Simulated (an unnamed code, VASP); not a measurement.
**Cross-check of Si11P6O37 (amorphous 79SiO2-21P2O5 (mol %)) between VASP and the unnamed code**

One calculation is typed for both programs; each brings its own data sets. How far apart do they land? Of the first pair: The structure shown is the start of the unnamed-code relaxation below; VASP solves that cell, so the two are compared at the walk's first step.

Main program and level: unnamed code; plane waves, with VASP 6.6.1 beside it; PBE.

### Step 1. The starting structure

The cell holds 108 atoms: 22 Si, 12 P and 74 O. Cell: a = 11.664 Å, b = 11.664 Å, c = 11.664 Å, α = 90.0°, β = 90.0°, γ = 90.0°. As first built, before any earlier steps moved the atoms or strained the cell (in the runner's words): 108 atoms (22 Si, 12 P, 74 O) placed at random at 2.27 g/cm^3, melted at 5000 K for 10 ps at fixed volume with the Morse and Coulomb pair potential with partial charges (Pedone, Malavasi, Menziani, Cormack and Segre, J. Phys. Chem. B 110, 11780 (2006)). Quenched from 5000 K to 300 K at 50 K/ps and fixed volume, held 5 ps, then minimised at fixed cell.

### Step 2. The unnamed code: relaxation, PBE

The unnamed code runs on its default PAW (the set named soft_2) files.

The two programs are compared at the cell with which this relaxation starts, whose forces are those of its first step.

input.yaml reads:

```yaml
crystal:
  lattice:
    - [11.6641, 0.0, 0.0]
    - [0.0, 11.6641, 0.0]
    - [0.0, 0.0, 11.6641]
  atoms:
    - { symbol: Si, position: [0.33562, 0.21228, 0.41475] }
    - { symbol: Si, position: [0.85009, 0.84312, 0.7703] }
    - { symbol: Si, position: [0.21175, 0.5134, 0.24505] }
    - { symbol: Si, position: [0.35853, 0.95042, 0.44024] }
    - { symbol: Si, position: [0.59953, 0.53579, 0.97697] }
    - { symbol: Si, position: [0.21256, 0.57228, 0.64523] }
    - { symbol: Si, position: [0.88899, 0.22407, 0.2127] }
    - { symbol: Si, position: [0.7478, 0.84063, 0.30784] }
    - { symbol: Si, position: [0.05495, 0.75604, 0.93568] }
    - { symbol: Si, position: [0.33955, 0.15706, 0.83801] }
    - { symbol: Si, position: [0.81402, 0.59165, 0.36002] }
    - { symbol: Si, position: [0.51762, 0.35172, 0.81609] }
    - { symbol: Si, position: [0.6613, 0.46246, 0.53269] }
    - { symbol: Si, position: [0.64782, 0.02247, 0.80351] }
    - { symbol: Si, position: [0.07196, 0.64793, 0.42258] }
    - { symbol: Si, position: [0.48195, 0.05755, 0.02325] }
    - { symbol: Si, position: [0.41399, 0.42368, 0.56863] }
    - { symbol: Si, position: [0.15038, 0.35564, 0.81194] }
    - { symbol: Si, position: [0.4093, 0.94985, 0.69648] }
    - { symbol: Si, position: [0.09092, 0.29662, 0.38215] }
    - { symbol: Si, position: [0.87254, 0.84723, 0.07463] }
    - { symbol: Si, position: [0.06067, 0.49917, 0.01479] }
    - { symbol: P, position: [0.09328, 0.91356, 0.39078] }
    - { symbol: P, position: [0.02693, 0.98756, 0.6323] }
    - { symbol: P, position: [0.74806, 0.08846, 0.39601] }
    - { symbol: P, position: [0.72444, 0.25719, 0.68781] }
    - { symbol: P, position: [0.8136, 0.46406, 0.12494] }
    - { symbol: P, position: [0.90442, 0.1006, 0.97915] }
    - { symbol: P, position: [0.29315, 0.74977, 0.82992] }
    - { symbol: P, position: [0.74419, 0.5997, 0.75747] }
[... 72 atom lines left out ...]
    - { symbol: O, position: [0.24833, 0.68093, 0.72505] }
    - { symbol: O, position: [0.78746, 0.76631, 0.01126] }
    - { symbol: O, position: [0.42976, 0.90646, 0.32732] }
    - { symbol: O, position: [0.81618, 0.12973, 0.49695] }
    - { symbol: O, position: [0.01802, 0.29643, 0.51616] }
    - { symbol: O, position: [0.71673, 0.48608, 0.04192] }
kpoints:
  mp_grid: { grid: [1, 1, 1] }
hamiltonian:
  xc: pbe
scf:
  occupations: { method: fermi_dirac, width: 0.025 }
output:
  forces: true
relax:
  f_tol: 0.04
  max_steps: 250
  cell: {}
```

Command:

```
$ dft run input.yaml --threads 4 --pin off --max-ram 8192MiB --backend cpu --events-out ev --progress --plain --runs-dir out
```

Numbers of over 12 decimals in the logs are rounded to 6 here.

The log of the run:

```text
Engine: dft, aarch64-unknown-linux-gnu
Pseudopotentials: kind: paw
Pseudopotential: Si, paw, valence charge 4, recommended cutoff 420 eV (normal), Si.paw
Pseudopotential: P, paw, valence charge 5, recommended cutoff 420 eV (normal), P.paw
Pseudopotential: O, paw, valence charge 6, recommended cutoff 420 eV (normal), O.paw
Functional definition: PBE
  parameter kappa = 0.804
  parameter beta = 0.066725
  exchange = pbe_x(kappa = kappa, mu = beta*pi^2/3)
  correlation = pbe_c(beta = beta)
Crystal: 108 atoms, lattice volume = 1586.915 Å³
Basis set: ecut = 420 eV, 31103 PW (Γ), exchange–correlation on 160×160×160 points (8 copies of the dense FFT grid, shifted against one another)
Bands: 404, of which v1, the nominal top of the filled ones, is band 296 counted from 1 (295 counted from 0)
Symmetry: 1 space group operations
Space group: P1 (ITA 1), of the structure as read, at distance tolerance 1.2e-4 Å
k-points: 1
Non-local potential: Si, projectors of the file, l = 0: 2, l = 1: 2, l = 2: 2
Non-local potential: P, projectors of the file, l = 0: 2, l = 1: 2, l = 2: 2
Non-local potential: O, projectors of the file, l = 0: 2, l = 1: 2, l = 2: 1
PAW form: soft (Blöchl's): semilocal exchange-correlation on the pseudo side does not see the compensation charge
PAW one-centre angular grid: Si, 110 points (default); XC on 64 Gauss nodes
PAW one-centre angular grid: P, 110 points (default); XC on 64 Gauss nodes
PAW one-centre angular grid: O, 110 points (default); XC on 64 Gauss nodes
Initial density: superposition of atomic densities (neutral atoms: chi_scale 0, normalization atom), corrected by the library's trained network
Initial wavefunctions: pseudopotential atomic-orbital guess
Functional: x = pbe(κ = 0.804, μ = 0.219515), c = pbe(β = 0.066725)
SCF iter   1: F=—  HF=-65113.338473 eV  |F-HF|=—  |Δ(HF+E_count)|=         —  Δρ=5.74e-3  dr2=8.94e-1  ethr=1.77e-3  ⟨swp⟩=7.0  Hψ=2133  notcnv=0  defer=77
preconditioner: auto → Resta (q_TF=auto, 2.315 Å⁻¹)  ε∞=2.9  [insulator: Δε(μ)=2.394 eV  Ē_g=16.444 eV  σ=0.025 eV  W_gap=1.00  n_scr=340 (ndim 8)  ℏωp=22.7 eV  f_vac=0.234  D(μ)=0.00/eV (n_scr^D=0)  ε∞_Penn≈2.9]
SCF iter   2: F=—  HF=-65113.102596 eV  |F-HF|=—  |Δ(HF+E_count)|=   2.36e-1  Δρ=3.07e-3  dr2=2.04e-1  ethr=1.51e-4  ⟨swp⟩=3.0  Hψ=708  notcnv=0  defer=102
SCF iter   3: F=—  HF=-65113.047520 eV  |F-HF|=—  |Δ(HF+E_count)|=   5.51e-2  Δρ=1.24e-3  dr2=7.02e-2  ethr=3.45e-5  ⟨swp⟩=3.0  Hψ=547  notcnv=0  defer=102
SCF iter   4: F=—  HF=-65113.021830 eV  |F-HF|=—  |Δ(HF+E_count)|=   2.57e-2  Δρ=6.65e-4  dr2=7.40e-3  ethr=1.19e-5  ⟨swp⟩=3.0  Hψ=558  notcnv=0  defer=102
SCF iter   5: F=—  HF=-65113.020742 eV  |F-HF|=—  |Δ(HF+E_count)|=   1.09e-3  Δρ=3.26e-4  dr2=1.51e-3  ethr=1.25e-6  ⟨swp⟩=3.0  Hψ=721  notcnv=0  defer=102
SCF iter   6: F=—  HF=-65113.020646 eV  |F-HF|=—  |Δ(HF+E_count)|=   9.61e-5  Δρ=9.53e-5  dr2=1.23e-4  ethr=2.55e-7  ⟨swp⟩=3.0  Hψ=540  notcnv=0  defer=102
SCF iter   7: F=—  HF=-65113.020635 eV  |F-HF|=—  |Δ(HF+E_count)|=   1.10e-5  Δρ=5.33e-5  dr2=3.92e-5  ethr=2.07e-8  ⟨swp⟩=3.0  Hψ=623  notcnv=0  defer=102
SCF iter   8: F=—  HF=-65113.021549 eV  |F-HF|=—  |Δ(HF+E_count)|=   9.14e-4  Δρ=1.36e-5  dr2=3.10e-6  ethr=6.61e-9  ⟨swp⟩=2.0  Hψ=537  notcnv=0  defer=102
SCF iter   9: F=—  HF=-65113.021550 eV  |F-HF|=—  |Δ(HF+E_count)|=   7.74e-7  Δρ=6.33e-6  dr2=5.77e-7  ethr=5.23e-10  ⟨swp⟩=3.0  Hψ=555  notcnv=0  defer=102
SCF iter  10: F=—  HF=-65113.021550 eV  |F-HF|=—  |Δ(HF+E_count)|=   9.03e-8  Δρ=3.12e-6  dr2=1.35e-7  ethr=9.75e-11  ⟨swp⟩=3.0  Hψ=696  notcnv=0  defer=102
SCF iter  11: F=-65113.021550 eV  HF=-65113.021550 eV  |F-HF|=4.90e-9  |Δ(HF+E_count)|=   2.88e-8  Δρ=8.23e-7  dr2=1.29e-8  ethr=1.69e-11  ⟨swp⟩=5.0  Hψ=1287  notcnv=0
SCF 1 converged in 11 iterations: F = -65113.021550 eV  dr2 = 1.29e-8
  greatest PAW one-centre occupation: 0.877 electrons in one spin orbital (limit 2), on the O atom at site 89 (counted from 0), in its partial waves of l = 0
relax step   1: F+E_penalty+E_count = -65113.02154956 eV  Δ(F+E_penalty+E_count) = +0.000e0 eV  max|allowed force component| = 3.940e0 eV/Å  Δτ_max = 0.0000 Å  P = +1.507 GPa  Ω = 1586.915 Å³  (11 SCF iters, dr2 threshold 1.00e-7 eV, accepted)
Crystal: 108 atoms, lattice volume = 1572.198 Å³
Basis set: ecut = 420 eV, 30829 PW (Γ), exchange–correlation on 160×160×160 points (8 copies of the dense FFT grid, shifted against one another)
Initial density: handed on by an earlier stage of this run
Initial wavefunctions: those handed on with the density
iter 1 solved again at ethr=1.63e-4 eV; its pass at ethr=3.10e-3 eV (dr2=9.64e-1 eV) is discarded
SCF iter   1: F=—  HF=-65116.094559 eV  |F-HF|=—  |Δ(HF+E_count)|=         —  Δρ=1.01e-2  dr2=9.66e-1  ethr=1.63e-4  ⟨swp⟩=13.0  Hψ=2401  notcnv=0
[...]
- { symbol: Si, position: [0.836441, 0.827990, 0.802563] }
    - { symbol: Si, position: [0.202928, 0.527865, 0.243201] }
    - { symbol: Si, position: [0.376384, 0.966259, 0.459993] }
    - { symbol: Si, position: [0.581341, 0.499038, 1.008617] }
    - { symbol: Si, position: [0.222751, 0.556788, 0.639176] }
    - { symbol: Si, position: [0.875152, 0.226862, 0.204336] }
    - { symbol: Si, position: [0.748629, 0.839819, 0.296523] }
    - { symbol: Si, position: [0.057559, 0.752962, 0.910678] }
    - { symbol: Si, position: [0.344378, 0.145661, 0.854378] }
    - { symbol: Si, position: [0.819787, 0.603141, 0.362824] }
    - { symbol: Si, position: [0.521295, 0.343601, 0.810416] }
    - { symbol: Si, position: [0.662804, 0.467069, 0.550005] }
    - { symbol: Si, position: [0.672693, 0.040767, 0.839918] }
    - { symbol: Si, position: [0.081267, 0.646557, 0.435302] }
    - { symbol: Si, position: [0.479644, 0.070954, 0.048057] }
    - { symbol: Si, position: [0.419265, 0.418603, 0.562811] }
    - { symbol: Si, position: [0.155670, 0.337884, 0.812724] }
    - { symbol: Si, position: [0.434512, 0.953340, 0.721417] }
    - { symbol: Si, position: [0.088234, 0.293875, 0.367993] }
    - { symbol: Si, position: [0.886631, 0.859858, 0.050506] }
    - { symbol: Si, position: [0.063239, 0.497884, 0.00596328] }
    - { symbol: P, position: [0.123249, 0.902034, 0.418958] }
    - { symbol: P, position: [0.00395612, 0.979276, 0.628762] }
    - { symbol: P, position: [0.728276, 0.077685, 0.379210] }
    - { symbol: P, position: [0.726042, 0.266463, 0.690463] }
    - { symbol: P, position: [0.813671, 0.462620, 0.136993] }
    - { symbol: P, position: [0.895570, 0.116661, 0.964633] }
    - { symbol: P, position: [0.296462, 0.728899, 0.818818] }
    - { symbol: P, position: [0.734248, 0.592853, 0.781115] }
    - { symbol: P, position: [0.486152, 0.865636, 0.234534] }
    - { symbol: P, position: [0.462999, 0.621230, 0.201282] }
    - { symbol: P, position: [0.978806, 0.241614, 0.627469] }
    - { symbol: P, position: [0.435359, 0.301703, 0.149371] }
    - { symbol: O, position: [0.841033, 0.530352, 0.795229] }
    - { symbol: O, position: [0.194008, 0.210180, 0.381988] }
    - { symbol: O, position: [0.774278, 0.946433, 0.379542] }
    - { symbol: O, position: [0.193104, 0.796917, 0.873836] }
    - { symbol: O, position: [0.668309, 0.334064, 0.793264] }
    - { symbol: O, position: [0.019304, 0.815117, 0.033368] }
    - { symbol: O, position: [0.752862, 0.724270, 0.743811] }
    - { symbol: O, position: [0.693977, 0.141057, 0.710147] }
    - { symbol: O, position: [0.443133, 0.941842, 0.577763] }
    - { symbol: O, position: [0.641457, 0.585930, 0.886845] }
    - { symbol: O, position: [0.930969, 0.467726, 0.067813] }
    - { symbol: O, position: [0.664380, 0.546405, 0.666103] }
    - { symbol: O, position: [0.075614, 0.780134, 0.470563] }
    - { symbol: O, position: [0.896173, 0.900190, 0.650381] }
    - { symbol: O, position: [-0.046814, 0.113314, 0.627412] }
    - { symbol: O, position: [0.591919, 0.039042, 0.970283] }
    - { symbol: O, position: [0.559888, 0.982007, 0.767930] }
    - { symbol: O, position: [0.173431, 0.637780, 0.322316] }
    - { symbol: O, position: [0.114015, 0.571644, 0.552242] }
    - { symbol: O, position: [0.502937, 0.421144, 0.921281] }
    - { symbol: O, position: [-0.00110047, 0.128521, 0.882581] }
    - { symbol: O, position: [0.356166, 0.076889, 0.982289] }
    - { symbol: O, position: [0.340577, 0.050549, 0.752505] }
    - { symbol: O, position: [0.339866, 0.638597, 0.895534] }
[...]
- { symbol: O, position: [0.809103, 0.562885, 0.222998] }
    - { symbol: O, position: [0.334068, 0.524370, 0.555123] }
    - { symbol: O, position: [0.246998, 0.681762, 0.697465] }
    - { symbol: O, position: [0.808661, 0.797028, -0.045506] }
    - { symbol: O, position: [0.430847, 0.880781, 0.358563] }
    - { symbol: O, position: [0.788238, 0.144860, 0.469884] }
    - { symbol: O, position: [0.013963, 0.296639, 0.502618] }
    - { symbol: O, position: [0.719417, 0.473587, 0.049050] }
```

It took 6.8 min on 4 threads of Arm Neoverse V2, shared host; peak memory 2 GiB.

The column dr2 measures how far the density is from self-consistency, as an energy; F and HF (Harris–Foulkes) agree once it is small.

### Step 3. VASP: single point, PBE, start cell, pair 1

The same cell, functional, mesh and smearing now go to VASP, with its own data sets.

Lines of VASP's logs that name or quote its potential files are left out.

INCAR reads:

```
SYSTEM = Si11P6O37
PREC = Accurate
ENCUT = 520
EDIFF = 1E-06
NELM = 120
ISMEAR = -1
SIGMA = 0.025
LREAL = Auto
ALGO = Normal
GGA = PE
NBANDS = 376
LORBIT = 11
LWAVE = .FALSE.
LCHARG = .FALSE.
ISIF = 2
LASPH = .TRUE.
GGA_COMPAT = .FALSE.
EFERMI = MIDGAP
NCORE = 2
```

POSCAR reads:

```
Si11P6O37
1.0
   11.6641000000      0.0000000000      0.0000000000
    0.0000000000     11.6641000000      0.0000000000
    0.0000000000      0.0000000000     11.6641000000
Si P O
22 12 74
Direct
    0.3356195506      0.2122838453      0.4147512453
    0.8500870191      0.8431169143      0.7703037525
    0.2117522998      0.5133958042      0.2450510541
    0.3585274475      0.9504205211      0.4402397099
    0.5995318970      0.5357893022      0.9769720767
    0.2125581914      0.5722773296      0.6452276644
    0.8889927213      0.2240721530      0.2127039377
    0.7477988015      0.8406306530      0.3078420110
    0.0549463739      0.7560377569      0.9356829931
    0.3395461287      0.1570631253      0.8380072187
    0.8140190842      0.5916530208      0.3600192042
    0.5176224484      0.3517202356      0.8160938264
    0.6613026294      0.4624617416      0.5326857623
    0.6478168054      0.0224706578      0.8035082004
    0.0719558303      0.6479282585      0.4225786816
    0.4819488859      0.0575526616      0.0232508295
    0.4139882203      0.4236760659      0.5686336708
    0.1503759398      0.3556382404      0.8119357687
    0.4092986171      0.9498461090      0.6964789397
    0.0909200024      0.2966195420      0.3821469295
    0.8725405303      0.8472321053      0.0746307045
    0.0606733481      0.4991726751      0.0147889679
    0.0932776639      0.9135638412      0.3907802574
    0.0269287815      0.9875601204      0.6322991058
    0.7480560009      0.0884594611      0.3960099793
    0.7244365189      0.2571908677      0.6878113185
    0.8135989918      0.4640563781      0.1249389151
    0.9044161144      0.1005992747      0.9791496986
    0.2931473496      0.7497706638      0.8299225830
    0.7441894360      0.5997033633      0.7574695004
[... 72 atom lines left out ...]
    0.2483260603      0.6809269468      0.7250537975
    0.7874589553      0.7663085879      0.0112567622
    0.4297631193      0.9064565633      0.3273205820
    0.8161795595      0.1297313981      0.4969521866
    0.0180211075      0.2964309291      0.5161564116
    0.7167291090      0.4860812236      0.0419235089
```

KPOINTS reads:

```
Automatic mesh
0
Gamma
1 1 1
0 0 0
```

PAW data sets: Si, P and O (PBE family, release 64).

Command:

```
$ mpirun -np 8 vasp_gam
```

The log of the run:

```text
[banner, memory and clock lines left out]
running    8 mpi-ranks, on    1 nodes
[...]
LDA part: xc-table for (Slater+PW92), standard interpolation
 POSCAR, INCAR and KPOINTS ok, starting setup
[...]
entering main loop
       N       E                     dE             d eps       ncg     rms          rms(c)
DAV:   1     0.553666663596E+04    0.55367E+04   -0.35358E+05   776   0.154E+03
DAV:   2    -0.435797625011E+03   -0.59725E+04   -0.57864E+04   912   0.378E+02
DAV:   3    -0.914544197618E+03   -0.47875E+03   -0.47565E+03   896   0.115E+02
DAV:   4    -0.924624458356E+03   -0.10080E+02   -0.10031E+02   912   0.177E+01
[...]
DAV:  19    -0.802715102200E+03    0.56985E-05   -0.92644E-06   872   0.770E-03    0.141E-02
DAV:  20    -0.802715099549E+03    0.26516E-05   -0.10039E-05   888   0.910E-03    0.105E-02
DAV:  21    -0.802715098863E+03    0.68518E-06   -0.47182E-06   816   0.486E-03
   1 F= -.80271510E+03 E0= -.80271510E+03  d E =-.907686E-12
```

Parts of OUTCAR (step 3):

```text
  FREE ENERGIE OF THE ION-ELECTRON SYSTEM (eV)
  ---------------------------------------------------
  free  energy   TOTEN  =      -802.7150988634 eV

  energy  without entropy=     -802.7150988634  energy(sigma->0) =     -802.71509886
```

The run ends at a pressure of 1.15 GPa, with forces up to 4.7 eV/Å.

### Step 4. Comparison

Known differences besides the potentials themselves: the cutoff is 420 eV in the unnamed code and 520 eV in VASP (PREC = Accurate, projectors in real space). Total energies have different zeros and are not compared.

Forces on 10 of the 108 atoms, those with the largest forces and the largest differences (eV/Å; atoms numbered as in POSCAR):

```tsv
atom	unnamed code x, y, z	VASP x, y, z
Si13	0.803, -0.219, 3.940	0.824, -0.227, 3.920
P24	3.125, -3.674, 0.933	3.006, -3.565, 0.851
P25	-2.176, 2.136, 2.441	-2.108, 2.067, 2.355
P29	1.521, -3.077, 1.831	1.477, -2.968, 1.750
P30	3.766, -2.923, 0.641	3.651, -2.833, 0.611
P32	2.877, -0.860, 3.793	2.803, -0.850, 3.648
P34	-0.709, 3.484, -1.568	-0.702, 3.379, -1.505
O37	0.706, -2.934, 0.130	0.687, -2.737, 0.136
O89	1.138, 1.569, 2.838	1.094, 1.451, 2.657
O94	1.261, 0.913, -2.829	1.186, 0.836, -2.664
```

The forces differ by 56 meV/Å r.m.s., which is 5.0 % of the r.m.s. force of 1.124 eV/Å (both taken over all components).

### Step 5. The unnamed code: relaxation, PBE

This run makes the geometry at which the two programs are then compared. The cell compared in this pair holds 1521.49 Å³, against 1586.92 Å³ for the pair before.

The structure compared here is the end of the unnamed-code relaxation.

This is the run of step 2 again, met here at its other cell.

(Part 1 of 2 ends here.)

[Lines on the potential files, build, host, timing and source positions are cut from VASP's logs without a mark.]

[Logs are printed without paths, hosts, clocks, repeated set-up lines and the standing remarks that a program may print on its own settings, such as how far it seeks lower states.]

[Hosts, paths, dates, database ids (printed as entryN), source tags and the programs' standing remarks are cut or masked in the printed files.]

[VASP runs that did not converge can be left out without a line of their own.]
